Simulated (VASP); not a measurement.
# KRb3 in VASP: a series of runs, part 2 of 2

VASP 6.6.1. The steps go on from the part before.

**3. Single point, PBEsol**

Input file INCAR:

```
ALGO = Fast
DIPOL = 0.5 0.5 0.526
EDIFF = 1E-7
ENCUT = 520
GGA = PS
IDIPOL = 3
ISIF = 2
ISMEAR = 0
LASPH = True
LCHARG = False
LDIPOL = True
LREAL = False
LWAVE = False
NBANDS = 26
NELM = 100
PREC = Accurate
SIGMA = 0.1
```

Input file KPOINTS:

```
k-points
0
Gamma
  6 6 1
```

Input file POSCAR:

```
KRb3
1.0
    4.9721469186      0.0000000000      0.0000000000
    0.0000000000      4.9721469186      0.0000000000
    0.0000000000      0.0000000000     26.0316776064
Rb K
3 1
Direct
    0.5000000000      0.5000000000      0.3265252485
    0.0000000000      0.0000000000      0.4615852649
    0.5000000000      0.5000000000      0.5966452812
    1.0000000000      1.0000000000      0.7180961547
```

Potentials or basis: VASP PAW PBE potentials, release 64 (Rb_sv, K_sv).

The run is started by

```bash
$ cat potpaw_PBE.64/Rb_sv/POTCAR potpaw_PBE.64/K_sv/POTCAR > POTCAR
$ mpirun -np 1 vasp_std > vasp.out
```

OUTCAR:

```text
EDIFF = 1E-7
   ENCUT = 520
   GGA = PS
   ISIF = 2
   ISMEAR = 0
   LASPH = True
   LREAL = False
   NELM = 100
   PREC = Accurate

 ion  position               nearest neighbor table
   1  0.500  0.500  0.327-   2 4.97   2 4.97   2 4.97   2 4.97
   2  0.000  0.000  0.462-   3 4.97   3 4.97   3 4.97   3 4.97   1 4.97   1 4.97   1 4.97   1 4.97

   3  0.500  0.500  0.597-   4 4.73   4 4.73   4 4.73   4 4.73   2 4.97   2 4.97   2 4.97   2 4.97

   4  0.000  0.000  0.718-   3 4.73   3 4.73   3 4.73   3 4.73

  LATTYP: Found a simple tetragonal cell.
 ALAT       =     4.9721469186
 C/A-ratio  =     5.2355004855

  Lattice vectors:

 A1 = (   4.9721469186,   0.0000000000,   0.0000000000)
 A2 = (   0.0000000000,   4.9721469186,   0.0000000000)
 A3 = (   0.0000000000,   0.0000000000,  26.0316776064)

Analysis of symmetry for initial positions (statically):
=====================================================================
 Subroutine PRICEL returns:
 Original cell was already a primitive cell.

 Routine SETGRP: Setting up the symmetry group for a
 simple tetragonal supercell.

 Subroutine GETGRP returns: Found  8 space group operations
 (whereof  8 operations were pure point group operations)
 out of a pool of 16 trial point group operations.

The static configuration has the point symmetry C_4v.

Analysis of symmetry for dynamics (positions and initial velocities):
=====================================================================
 Subroutine PRICEL returns:
 Original cell was already a primitive cell.

 Routine SETGRP: Setting up the symmetry group for a
 simple tetragonal supercell.

 Subroutine GETGRP returns: Found  8 space group operations
 (whereof  8 operations were pure point group operations)
 out of a pool of 16 trial point group operations.

The dynamic configuration has the point symmetry C_4v.
[... 111 lines left out ...]
  Thomas-Fermi vector in A             =   1.687239
   LORBIT       =      0    0 simple, 1 ext, 2 COOP (PROOUT), +10 PAW based schemes
   GGA     = PS    functional components
   LHFCALC =     F    Hartree Fock is set to
   AEXX    =    0.0000 exact exchange contribution
   IVDW    =     0    specifies the selected vdW correction
   LEPSILON=     F    determine dielectric tensor
   LRPA    =     F    only Hartree local field effects (RPA)
 non-spin polarized calculation
 RMM-DIIS sequential band-by-band and
 Gauss-broadening in eV      SIGMA  =   0.10
  energy-cutoff  :      520.00
  volume of cell :      643.56
 maximum number of plane-waves:     17360
 NGX is ok and might be reduce to    40
   NGX = 19   NGY = 19   NGZ = 97

 dipolmoment           0.000000      0.000000     -0.008483 electrons x Angstroem

 number of electron      35.9999999 magnetization

 dipolmoment           0.000000      0.000000      0.010276 electrons x Angstroem

 Free energy of the ion-electron system (eV)
  ---------------------------------------------------
  ext. energy  EPLUGINS =         0.00000000
  ---------------------------------------------------
  free energy    TOTEN  =        -3.84062371 eV

  energy without entropy =       -3.81248732  energy(sigma->0) =       -3.82655552

 E-fermi :  -0.9801     XC(G=0):  -3.4548

 val. band max:       -1.0081414271   @ k =   0.3333   0.3333   0.0000
 cond. band min:      -0.9439628146   @ k =   0.0000   0.0000   0.0000
 fundamental gap:      0.0641786126
 Fermi energy:        -0.9800739347

 k-point     1 :       0.0000    0.0000    0.0000
  band No.  band energies     occupation
      1     -33.3461      2.00000
      2     -30.0989      2.00000
      3     -29.7820      2.00000
      4     -29.7287      2.00000
      5     -16.9029      2.00000
      6     -16.8630      2.00000
[... 279 lines left out ...]
     25       0.7056      0.00000
     26       0.7056      0.00000

------------------------ aborting loop because EDIFF is reached ----------------------------------------

 vacuum level on the upper side and lower side of the slab       (xc-potential included)         0.592        -0.394

  FORCE on cell =-STRESS in cart. coord.  units (eV):
  Direction    XX          YY          ZZ          XY          YZ          ZX
  --------------------------------------------------------------------------------------
  -------------------------------------------------------------------------------------
  Total       -0.2443596     -0.2443596     -0.1401826      0.0000000      0.0000000      0.0000000
  in kB       -0.6083449     -0.6083449     -0.3489912      0.0000000      0.0000000      0.0000000
  external PRESSURE =      -0.5218937 kB  Pullay stress =       0.0000000 kB

 VOLUME and BASIS-vectors are now :
 -----------------------------------------------------------------------------
  energy-cutoff  :      520.00
  volume of cell :      643.56
      direct lattice vectors                 reciprocal lattice vectors
     4.972146919  0.000000000  0.000000000     0.201120364  0.000000000  0.000000000
     0.000000000  4.972146919  0.000000000     0.000000000  0.201120364  0.000000000
     0.000000000  0.000000000 26.031677606     0.000000000  0.000000000  0.038414735

 POSITION                                       TOTAL-FORCE (eV/Angst)
 -----------------------------------------------------------------------------------
      2.48607      2.48607      8.50000        -0.000000      0.000000      0.013435
      0.00000      0.00000     12.01584         0.000000      0.000000      0.013198
      2.48607      2.48607     15.53168        -0.000000     -0.000000     -0.029890
      0.00000      0.00000     18.69325        -0.000000      0.000000      0.003257
 -----------------------------------------------------------------------------------
    total drift:                                0.000000      0.000000      0.000002

  FREE ENERGIE OF THE ION-ELECTRON SYSTEM (eV)
  ---------------------------------------------------
  free  energy   TOTEN  =        -3.8406237133 eV

  energy  without entropy=       -3.8124873167  energy(sigma->0) =       -3.82655552

 vacuum level on the upper side and lower side of the slab         1.825         0.796
```

stdout:

```text
POSCAR found type information on POSCAR RbK
 POSCAR found :  2 types and       4 ions
 scaLAPACK will be used
 -----------------------------------------------------------------------------
[... 25 lines left out ...]
 num prob  num prob  num prob RMM:  35    -0.384062329298E+01   -0.14395E-06   -0.14407E-06   418   0.222E-03    0.404E-04
 num prob  num prob RMM:  36    -0.384062342742E+01   -0.13443E-06   -0.12931E-06   456   0.210E-03    0.346E-04
 num prob  num prob  num prob  num prob  num prob RMM:  37    -0.384062354176E+01   -0.11434E-06   -0.11193E-06   425   0.195E-03    0.310E-04
 num prob  num prob  num prob RMM:  38    -0.384062363655E+01   -0.94788E-07   -0.10287E-06   390   0.181E-03    0.356E-04
 num prob  num prob  num prob  num prob  num prob  num prob  num prob  num prob  num prob RMM:  39    -0.384062371332E+01   -0.76774E-07   -0.88490E-07   354   0.171E-03
```

Wall time 5.7 min (1 thread of Intel Xeon 6975P-C (Granite Rapids), shared host); peak memory 0.72 GiB.

Results:

* Free energy: -3.8406 eV
* Largest force: 0.030 eV/Å
* Band gap on the k mesh: zero (band 18 reaches -0.20 eV, above the bottom of band 19 at -1.71 eV)

Forces in eV/Å, atoms in the order of the input:
```
Rb   0.000  0.000  0.013
Rb   0.000  0.000  0.013
Rb   0.000  0.000 -0.030
K    0.000  0.000  0.003
```

Levels at points of the mesh, in eV from the Fermi level:
```tsv
k point	band 15	band 16	band 17	band 18	band 19	band 20	band 21	band 22
(0.00, 0.00, 0.00)	-12.82	-12.82	-1.91	-1.48	-0.73	0.04	0.98	1.36
(0.50, 0.00, 0.00)	-12.83	-12.82	-0.23	-0.21	0.06	0.07	0.79	0.81
(0.50, 0.50, 0.00)	-12.87	-12.83	0.71	0.78	1.04	1.31	1.39	1.39
```

Caveat: the PAW data sets were made with another functional, which shifts forces and pressure a little.
